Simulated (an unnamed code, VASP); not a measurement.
# CaF2 (Fluorite) in two plane-wave programs, part 2 of 2

One calculation is typed for both programs; each brings its own data sets and cutoff. How far apart do they land? The cell is taken from a series of VASP runs on this material, whose earlier steps may have relaxed, scaled or displaced it; both programs get it as it stands.

VASP 6.6.1 and the unnamed code.

So far: The starting structure; the unnamed code: zone-centre phonons, LDA.

## (3) VASP: zone-centre phonons, LDA

Level of this step: LDA; plane waves and PAW (Ca_sv, F) (VASP).

The same cell, functional (in two slightly different forms), mesh and smearing now go to VASP, with its own data sets and cutoff.

Lines of VASP's logs that name or quote its potential files are left out.

INCAR

```
SYSTEM = CaF2
PREC = Accurate
ENCUT = 520
EDIFF = 1E-08
NELM = 100
ISMEAR = 0
SIGMA = 0.03
LREAL = .FALSE.
ALGO = Normal
GGA = CA
NBANDS = 18
LORBIT = 11
LWAVE = .FALSE.
LCHARG = .FALSE.
KPAR = 4
IBRION = 6
NFREE = 2
POTIM = 0.015
NSW = 1
ISIF = 2
```

POSCAR

```
CaF2
1.0
    0.0000000000      2.6682843244      2.6682843244
    2.6682843244      0.0000000000      2.6682843244
    2.6682843244      2.6682843244      0.0000000000
Ca F
1 2
Direct
    0.0000000000      0.0000000000      0.0000000000
    0.7500000000      0.7500000000      0.7500000000
    0.2500000000      0.2500000000      0.2500000000
```

KPOINTS

```
Automatic mesh
0
Gamma
10 10 10
0 0 0
```

PAW data sets: Ca_sv and F (LDA family, release 64).

The run is started by

```console
> mpirun -np 4 vasp_std
```

Numbers of over 12 decimals in the logs are rounded to 6 here.

Output:

```text
[banner, memory and clock lines left out]
running    4 mpi-ranks, on    1 nodes
 distrk:  each k-point on    1 cores,    4 groups
 distr:  one band on    1 cores,    1 groups

 POSCAR found type information on POSCAR CaF
 POSCAR found :  2 types and       3 ions
 LDA part: xc-table for (Slater(with rela. corr.)+CA(PZ))
 , standard interpolation
 POSCAR, INCAR and KPOINTS ok, starting setup
 FFT: planning ... GRIDC
 FFT: planning ... GRID_SOFT
 FFT: planning ... GRID
 WAVECAR not read
 entering main loop
       N       E                     dE             d eps       ncg     rms          rms(c)
DAV:   1     0.212613067412E+03    0.21261E+03   -0.13759E+04  1692   0.137E+03
DAV:   2    -0.960101972974E+01   -0.22221E+03   -0.21618E+03  2084   0.361E+02
DAV:   3    -0.199263979434E+02   -0.10325E+02   -0.10298E+02  1794   0.838E+01
DAV:   4    -0.202845558297E+02   -0.35816E+00   -0.35776E+00  2862   0.127E+01
DAV:   5    -0.202874502457E+02   -0.28944E-02   -0.28943E-02  1862   0.115E+00    0.770E+00
DAV:   6    -0.190688414891E+02    0.12186E+01   -0.53098E+00  1730   0.164E+01    0.303E+00
DAV:   7    -0.190268556916E+02    0.41986E-01   -0.15552E-01  1976   0.373E+00    0.165E+00
DAV:   8    -0.190066369484E+02    0.20219E-01   -0.31033E-02  2098   0.195E+00    0.168E-01
DAV:   9    -0.190070629573E+02   -0.42601E-03   -0.42871E-03  2360   0.506E-01    0.112E-01
DAV:  10    -0.190072014825E+02   -0.13853E-03   -0.37289E-04  1910   0.167E-01    0.218E-02
DAV:  11    -0.190072073912E+02   -0.59087E-05   -0.23181E-05  1978   0.524E-02    0.943E-03
DAV:  12    -0.190072067004E+02    0.69071E-06   -0.78638E-06  2678   0.265E-02    0.323E-03
DAV:  13    -0.190072068163E+02   -0.11588E-06   -0.12731E-06  1886   0.110E-02    0.228E-03
DAV:  14    -0.190072067329E+02    0.83390E-07   -0.44415E-07  1882   0.486E-03    0.271E-04
DAV:  15    -0.190072067333E+02   -0.33015E-09   -0.47261E-09  1148   0.779E-04
   1 F= -.19007207E+02 E0= -.19007207E+02  d E =-.240562E-39
[...]
2 F= -.19006563E+02 E0= -.19006563E+02  d E =-.232860E-39
[...]
3 F= -.19006563E+02 E0= -.19006563E+02  d E =-.231854E-39
[...]
4 F= -.19006593E+02 E0= -.19006593E+02  d E =-.271852E-39
 Finite differences progress:
  Degree of freedom:   2/  2
  Displacement:        1/  2
  Total:               3/  4
 bond charge predicted
       N       E                     dE             d eps       ncg     rms          rms(c)
DAV:   1    -0.190029989239E+02    0.35937E-02   -0.41898E+00  6210   0.150E+01    0.146E-01
DAV:   2    -0.190069565516E+02   -0.39576E-02   -0.46201E-02  6522   0.161E+00    0.948E-02
DAV:   3    -0.190066622006E+02    0.29435E-03   -0.11325E-03  9646   0.269E-01    0.405E-02
DAV:   4    -0.190065901441E+02    0.72057E-04   -0.29391E-04  6954   0.170E-01    0.120E-02
DAV:   5    -0.190065932714E+02   -0.31273E-05   -0.43671E-05  6430   0.504E-02    0.870E-03
DAV:   6    -0.190065929952E+02    0.27613E-06   -0.17461E-06  8864   0.128E-02    0.423E-03
DAV:   7    -0.190065926352E+02    0.36005E-06   -0.11285E-06  6842   0.118E-02    0.870E-04
DAV:   8    -0.190065926510E+02   -0.15848E-07   -0.22491E-07  6382   0.409E-03    0.730E-04
DAV:   9    -0.190065926494E+02    0.16303E-08   -0.46627E-09  3174   0.699E-04
   5 F= -.19006593E+02 E0= -.19006593E+02  d E =-.268116E-39
 Finite differences progress:
  Degree of freedom:   2/  2
  Displacement:        2/  2
  Total:               4/  4
```

Parts of OUTCAR (step 3):

```text
ion  position               nearest neighbor table
   1  0.000  0.000  0.000-   2 2.31   2 2.31   2 2.31   2 2.31   3 2.31   3 2.31   3 2.31   3 2.31

  LATTYP: Found a face centered cubic cell.
 ALAT       =     5.3365686488

 Subroutine GETGRP returns: Found 48 space group operations
 (whereof 48 operations were pure point group operations)

The static configuration has the point symmetry O_h .

 Found     47 irreducible k-points:

   k-points           NKPTS =     47   k-points in BZ     NKDIM =     47   number of bands    NBANDS=     18

   dimension x,y,z NGX =    28 NGY =   28 NGZ =   28
   dimension x,y,z NGXF=    56 NGYF=   56 NGZF=   56

   ENCUT  =  520.0 eV  38.22 Ry    6.18 a.u.   7.02  7.02  7.02*2*pi/ulx,y,z

   NELECT =      24.0000    total number of electrons

 k-points in reciprocal lattice and weights: Automatic mesh
   0.00000000  0.00000000  0.00000000       0.001
   0.10000000  0.00000000  0.00000000       0.008
   0.20000000  0.00000000  0.00000000       0.008
   0.30000000  0.00000000  0.00000000       0.008
   0.40000000  0.00000000  0.00000000       0.008
   0.50000000  0.00000000  0.00000000       0.004
   0.10000000  0.10000000  0.00000000       0.006
   0.20000000  0.10000000  0.00000000       0.024
   0.30000000  0.10000000  0.00000000       0.024
[...]
-0.30000000  0.40000000  0.20000000       0.024
  -0.30000000  0.50000000  0.20000000       0.012

 average (electrostatic) potential at core
       1 -44.9547       2 -76.5027       3 -76.5025

 E-fermi :  -0.6927

 k-point     1 :       0.0000    0.0000    0.0000
  band No.  band energies     occupation
    ...
      8      -3.3695      2.00000
      9      -3.3603      2.00000
     10      -1.2399      2.00000
     11      -1.2348      2.00000
     12      -1.2308      2.00000
     13       6.3548      0.00000
     14       8.3202      0.00000
     15       8.3205      0.00000
     16      10.7651      0.00000
     17      10.7894      0.00000
    ...

 k-point     2 :       0.1000    0.0000    0.0000
  band No.  band energies     occupation
    ...
      8      -3.3154      2.00000
      9      -3.2612      2.00000
     10      -1.3734      2.00000
     11      -1.2886      2.00000
     12      -1.2838      2.00000
     13       6.6315      0.00000
     14       8.3457      0.00000
     15       8.3491      0.00000
     16      10.6554      0.00000
     17      10.7511      0.00000
    ...

 k-point     3 :       0.2000    0.0000    0.0000
  band No.  band energies     occupation
    ...
      8      -3.1745      2.00000
      9      -2.9994      2.00000
     10      -1.6904      2.00000
     11      -1.4268      2.00000
     12      -1.4250      2.00000
     13       7.3138      0.00000
     14       8.4110      0.00000
     15       8.4222      0.00000
     16      10.4173      0.00000
     17      10.6695      0.00000
    ...

  Total        0.0052061      0.0037374      0.0037374      0.0000000     -0.0538566      0.0000000
  in kB        0.2195297      0.1575995      0.1575995      0.0000000     -2.2710316      0.0000000
  external PRESSURE =       0.1782429 kB  Pullay stress =       0.0000000 kB

  energy-cutoff  :      520.00
  volume of cell :       37.99
      direct lattice vectors                 reciprocal lattice vectors
     0.000000000  2.668284324  2.668284324    -0.187386327  0.187386327  0.187386327
     2.668284324  0.000000000  2.668284324     0.187386327 -0.187386327  0.187386327
     2.668284324  2.668284324  0.000000000     0.187386327  0.187386327 -0.187386327

 POSITION                                       TOTAL-FORCE (eV/Angst)
 -----------------------------------------------------------------------------------
      0.00000      0.00000      0.00000        -0.042829      0.000000      0.000000
      3.98743      4.00243      4.00243         0.081906      0.000000      0.000000
      1.33414      1.33414      1.33414        -0.039077     -0.000000     -0.000000
 -----------------------------------------------------------------------------------
    total drift:                                0.000007     -0.000000     -0.000001

  FREE ENERGIE OF THE ION-ELECTRON SYSTEM (eV)
  ---------------------------------------------------
  free  energy   TOTEN  =       -19.0065926494 eV

  energy  without entropy=      -19.0065926494  energy(sigma->0) =      -19.00659265

 Eigenvectors and eigenvalues of the dynamical matrix
 ----------------------------------------------------

   1 f  =   10.181378 THz    63.971483 2PiTHz  339.614204 cm-1    42.106776 meV
             X         Y         Z           dx          dy          dz
      0.000000  0.000000  0.000000    -0.000000    0.000000   -0.000000
      4.002426  4.002426  4.002426    -0.030166    0.706114   -0.022203
      1.334142  1.334142  1.334142     0.030166   -0.706114    0.022203

   2 f  =   10.181378 THz    63.971483 2PiTHz  339.614204 cm-1    42.106776 meV
             X         Y         Z           dx          dy          dz
      0.000000  0.000000  0.000000     0.000000   -0.000000    0.000000
      4.002426  4.002426  4.002426    -0.072174    0.019027    0.703156
      1.334142  1.334142  1.334142     0.072174   -0.019027   -0.703156

   3 f  =   10.181378 THz    63.971483 2PiTHz  339.614204 cm-1    42.106776 meV
             X         Y         Z           dx          dy          dz
      0.000000  0.000000  0.000000     0.000000   -0.000000    0.000000
      4.002426  4.002426  4.002426    -0.702767   -0.032263   -0.071261
      1.334142  1.334142  1.334142     0.702767    0.032263    0.071261

   4 f  =    8.458990 THz    53.149400 2PiTHz  282.161523 cm-1    34.983554 meV
             X         Y         Z           dx          dy          dz
      0.000000  0.000000  0.000000     0.154362   -0.230751   -0.640290
      4.002426  4.002426  4.002426    -0.112016    0.167449    0.464640
      1.334142  1.334142  1.334142    -0.112016    0.167449    0.464640

   5 f  =    8.458990 THz    53.149400 2PiTHz  282.161523 cm-1    34.983554 meV
             X         Y         Z           dx          dy          dz
      0.000000  0.000000  0.000000     0.297679   -0.567532    0.276295
      4.002426  4.002426  4.002426    -0.216017    0.411842   -0.200500
      1.334142  1.334142  1.334142    -0.216017    0.411842   -0.200500

   6 f  =    8.458990 THz    53.149400 2PiTHz  282.161523 cm-1    34.983554 meV
             X         Y         Z           dx          dy          dz
      0.000000  0.000000  0.000000    -0.612049   -0.334224   -0.027105
      4.002426  4.002426  4.002426     0.444147    0.242537    0.019669
      1.334142  1.334142  1.334142     0.444147    0.242537    0.019669

   7 f/i=    0.003200 THz     0.020106 2PiTHz    0.106742 cm-1     0.013234 meV
             X         Y         Z           dx          dy          dz
      0.000000  0.000000  0.000000    -0.668285    0.256344   -0.025255
      4.002426  4.002426  4.002426    -0.460460    0.176625   -0.017401
      1.334142  1.334142  1.334142    -0.460460    0.176625   -0.017401

   8 f/i=    0.003200 THz     0.020106 2PiTHz    0.106742 cm-1     0.013234 meV
             X         Y         Z           dx          dy          dz
      0.000000  0.000000  0.000000     0.021322   -0.014928   -0.715736
      4.002426  4.002426  4.002426     0.014691   -0.010285   -0.493154
      1.334142  1.334142  1.334142     0.014691   -0.010285   -0.493154

   9 f/i=    0.003200 THz     0.020106 2PiTHz    0.106742 cm-1     0.013234 meV
             X         Y         Z           dx          dy          dz
      0.000000  0.000000  0.000000    -0.256701   -0.668596    0.006297
      4.002426  4.002426  4.002426    -0.176871   -0.460674    0.004339
      1.334142  1.334142  1.334142    -0.176871   -0.460674    0.004339

 ELASTIC MODULI CONTR FROM IONIC RELAXATION (kBar)
 Direction    XX          YY          ZZ          XY          YZ          ZX
 --------------------------------------------------------------------------------
 XX          -0.0000     -0.0000     -0.0000      0.0000      0.0000      0.0000
 YY          -0.0000     -0.0000     -0.0000      0.0000      0.0000      0.0000
 ZZ          -0.0000     -0.0000     -0.0000      0.0000      0.0000      0.0000
 XY           0.0000      0.0000      0.0000   -135.0192      0.0000     -0.0000
 YZ           0.0000      0.0000      0.0000      0.0000   -135.0192      0.0000
 ZX           0.0000      0.0000      0.0000     -0.0000      0.0000   -135.0192
 --------------------------------------------------------------------------------

 total charge
# of ion       s       p       d       tot
------------------------------------------
    1        2.026   5.873   0.259   8.158
    2        1.725   4.376   0.000   6.101
    3        1.725   4.376   0.000   6.101
--------------------------------------------------
tot          5.477  14.625   0.259  20.361

[... 3 further parts left out ...]
```

CONTCAR:

```
CaF2
   1.00000000000000
     0.0000000000000000    2.6682843244000001    2.6682843244000001
     2.6682843244000001    0.0000000000000000    2.6682843244000001
     2.6682843244000001    2.6682843244000001    0.0000000000000000
  Ca              F
     1     2
Direct
     0.0000000000000000    0.0000000000000000    0.0000000000000000
     0.7528107949109535    0.7471892050890467    0.7471892050890466
     0.2500000000000000    0.2500000000000000    0.2500000000000000
```

## (4) Differences

Known differences besides the potentials themselves: the two LDA forms differ slightly; the cutoff is 420 eV in the unnamed code and 520 eV in VASP; VASP's log shows a relativistic correction to its local exchange, the unnamed code's none; VASP uses finite displacements, the unnamed code perturbation theory. Total energies have different zeros and are not compared.

Compared:

```
                  quantity  unnamed  VASP  difference
optical mode 1 to 3 (cm⁻¹)   273.2  282.2     -3.16 %
optical mode 4 to 6 (cm⁻¹)   335.6  339.6     -1.17 %
```

Modes are paired by rising frequency and degeneracy, not by their patterns, so a pair may still set unlike modes beside each other.

## (5) VASP: zone-centre phonons, PBEsol with D3(BJ)

Second derivatives magnify differences that forces hide, and they need a tight electronic threshold. The cell compared in this pair holds 39.14 Å³, against 37.99 Å³ for the pair before.

INCAR: that of step 3 with these lines changed.

```diff
@@ -9,3 +9,4 @@
 ALGO = Normal
-GGA = CA
+GGA = PS
+IVDW = 12
 NBANDS = 18
```

POSCAR

```
CaF2
1.0
    0.0000000000      2.6947195304      2.6947195304
    2.6947195304      0.0000000000      2.6947195304
    2.6947195304      2.6947195304      0.0000000000
Ca F
1 2
Direct
    0.0000000000      0.0000000000      0.0000000000
    0.7500000000      0.7500000000      0.7500000000
    0.2500000000      0.2500000000      0.2500000000
```

KPOINTS is that of step 3.

Potentials, in the order of the species: Ca_sv and F (PBE family, release 64).

The run is started by

```console
> mpirun -np 4 vasp_std
```

Output:

```text
[banner, memory and clock lines left out]
running    4 mpi-ranks, on    1 nodes
[...]
|                                                                             |
|               ----> ADVICE to this user running VASP <----                  |
|                                                                             |
|     You enforced a specific xc type in the INCAR file but a different       |
|     [... a line on the potential file left out ...]
|     I HOPE YOU KNOW WHAT YOU ARE DOING!                                     |
|                                                                             |

 LDA part: xc-table for (Slater+PW92), standard interpolation
 POSCAR, INCAR and KPOINTS ok, starting setup
[...]
entering main loop
       N       E                     dE             d eps       ncg     rms          rms(c)
DAV:   1     0.214760297704E+03    0.21476E+03   -0.13639E+04  1692   0.136E+03
DAV:   2    -0.792619764385E+01   -0.22269E+03   -0.21571E+03  2046   0.363E+02
DAV:   3    -0.185844264231E+02   -0.10658E+02   -0.10622E+02  1836   0.849E+01
DAV:   4    -0.189734769651E+02   -0.38905E+00   -0.38869E+00  2806   0.125E+01
[...]
DAV:  13    -0.178935868947E+02    0.25482E-06   -0.31835E-06  2246   0.140E-02    0.318E-03
DAV:  14    -0.178935866106E+02    0.28404E-06   -0.75943E-07  1894   0.752E-03    0.359E-04
DAV:  15    -0.178935866139E+02   -0.32205E-08   -0.25316E-08  1996   0.155E-03
   1 F= -.18338519E+02 E0= -.18338519E+02  d E =-.202549E-32
[... from here on, the cycles between the ionic steps are left out ...]
   2 F= -.18337936E+02 E0= -.18337936E+02  d E =-.192561E-32
   3 F= -.18337936E+02 E0= -.18337936E+02  d E =-.192975E-32
   4 F= -.18337950E+02 E0= -.18337950E+02  d E =-.220765E-32
   5 F= -.18337951E+02 E0= -.18337951E+02  d E =-.216369E-32
 Finite differences progress:
  Degree of freedom:   2/  2
  Displacement:        2/  2
  Total:               4/  4
```

From OUTCAR (step 5):

```text
 Edisp (eV)   -0.44493

 Edisp (eV)   -0.44493

  Total       0.00492     0.00358     0.00358     0.00000    -0.04794     0.00000
  in kB       0.20127     0.14670     0.14670     0.00000    -1.96263     0.00000
  external pressure =        0.16 kB  Pullay stress =        0.00 kB

 POSITION                                       TOTAL-FORCE (eV/Angst)
 -----------------------------------------------------------------------------------
      0.00000      0.00000      0.00000        -0.038507      0.000000      0.000000
      4.02708      4.04208      4.04208         0.076295      0.000000      0.000000
      1.34736      1.34736      1.34736        -0.037788     -0.000000     -0.000000
 -----------------------------------------------------------------------------------
    total drift:                               -0.000880      0.000002      0.000002

  FREE ENERGIE OF THE ION-ELECTRON SYSTEM (eV)
  ---------------------------------------------------
  free  energy   TOTEN  =       -18.3379507296 eV

  energy  without entropy=      -18.3379507296  energy(sigma->0) =      -18.33795073

[... 1 part as in an earlier step ...]

[... 2 further parts left out ...]
[key lines of the parts left out:]
E-fermi :  -0.6215
```

## (6) the unnamed code: zone-centre phonons, PBEsol with D3(BJ)

The same cell, functional, mesh and smearing now go to the unnamed code, which takes its cutoff from its data sets.

The cell is taken from a series of VASP runs on this material, whose earlier steps may have relaxed, scaled or displaced it; both programs get it as it stands.

input.yaml

```yaml
crystal:
  lattice:
    - [0.0, 2.6947195304, 2.6947195304]
    - [2.6947195304, 0.0, 2.6947195304]
    - [2.6947195304, 2.6947195304, 0.0]
  atoms:
    - { symbol: Ca, position: [0.0, 0.0, 0.0] }
    - { symbol: F, position: [0.75, 0.75, 0.75] }
    - { symbol: F, position: [0.25, 0.25, 0.25] }
hamiltonian:
  xc: pbesol
  pseudopotentials: { kind: paw }
  dispersion: d3bj
kpoints:
  mp_grid: { grid: [10, 10, 10] }
scf:
  occupations: { method: gaussian, width: 0.03 }
phonons:
  method: dfpt
  qpoints: [[0, 0, 0]]
```

The run is started by

```console
> dft run input.yaml --threads 4 --pin off --max-ram 9216MiB --backend cpu --events-out ev --progress --plain --runs-dir out
```

Output:

```text
[...]
Crystal: 3 atoms, lattice volume = 39.135 Å³
Basis set: ecut = 420 eV, 749 PW (Γ), exchange–correlation on 54×54×54 points (8 copies of the dense FFT grid, shifted against one another)
Bands: 16, of which v1, the nominal top of the filled ones, is band 12 counted from 1 (11 counted from 0)
Symmetry: 48 space group operations
k-points: 102 of 1000 (irreducible under 8 space group operations, time reversal used)
[...]
ASR residual per site (eV/Å²): 2.75e-5 6.15e-5 6.15e-5
  Γ frequencies (cm⁻¹): 0.00 0.00 0.00 260.89 260.89 260.89 327.78 327.78 327.78
[...]
--- Phonons (arbitrary-q DFPT): 1 explicit q-point ---
[...]
[key lines of the parts left out:]
SCF converged after 8 iterations
Free energy (F): -3401.329195 eV
Fermi energy:    7.280031 eV
```

Elapsed: 2.1 s, on 4 threads of AMD EPYC 9B45 (Zen 5), shared host; peak memory 0.54 GiB.

## (7) Comparison

What differs besides the data sets and the points named for the pairs above, as far as they apply: the unnamed code makes its cores anew for this functional, VASP keeps those of its PBE data sets; VASP leaves aspherical gradient terms in its spheres out (LASPH is not set), the unnamed code keeps them; the unnamed code takes the dispersion share of the force constants at frozen C6 weights, VASP differentiates the full forces. Total energies have different zeros and are not compared.

The two programs side by side:

```
                  quantity  unnamed  VASP  difference
optical mode 1 to 3 (cm⁻¹)   260.9  268.0     -2.65 %
optical mode 4 to 6 (cm⁻¹)   327.8  329.8     -0.61 %
```

Modes are paired by rising frequency and degeneracy, not by their patterns, so a pair may still set unlike modes beside each other.

## (8) Results

```yaml
r_m_s_difference_of_the_optical_zone_centre_modes_each_program_s_sorted_by_frequency_zone_centre_phonons_lda: 6.9 cm⁻¹
difference_in_optical_mode_1_to_3_zone_centre_phonons_lda: -3.2 %
r_m_s_difference_of_the_optical_zone_centre_modes_each_program_s_sorted_by_frequency_zone_centre_phonons_pbesol_with_d3_bj: 5.2 cm⁻¹
difference_in_optical_mode_1_to_3_zone_centre_phonons_pbesol_with_d3_bj: -2.7 %
```

In words: The r.m.s. difference of the optical zone-centre modes, each program's sorted by frequency is 6.9 cm⁻¹ (zone-centre phonons, LDA). Among the rows given in per cent, the largest difference of the zone-centre phonons, LDA pair is in optical mode 1 to 3, -3.2 %. Among the rows given in per cent, the largest difference of the zone-centre phonons, PBEsol with D3(BJ) pair is in optical mode 1 to 3, -2.7 %. How closely two codes agree says nothing of how well the functional describes the real material.

[Lines on the potential files, build, host, timing and source positions are cut from VASP's logs without a mark.]

[Logs are printed without paths, hosts, clocks, repeated set-up lines and the standing remarks that a program may print on its own settings, such as how far it seeks lower states.]

[Hosts, paths, dates, database ids (printed as entryN), source tags and the programs' standing remarks are cut or masked in the printed files.]
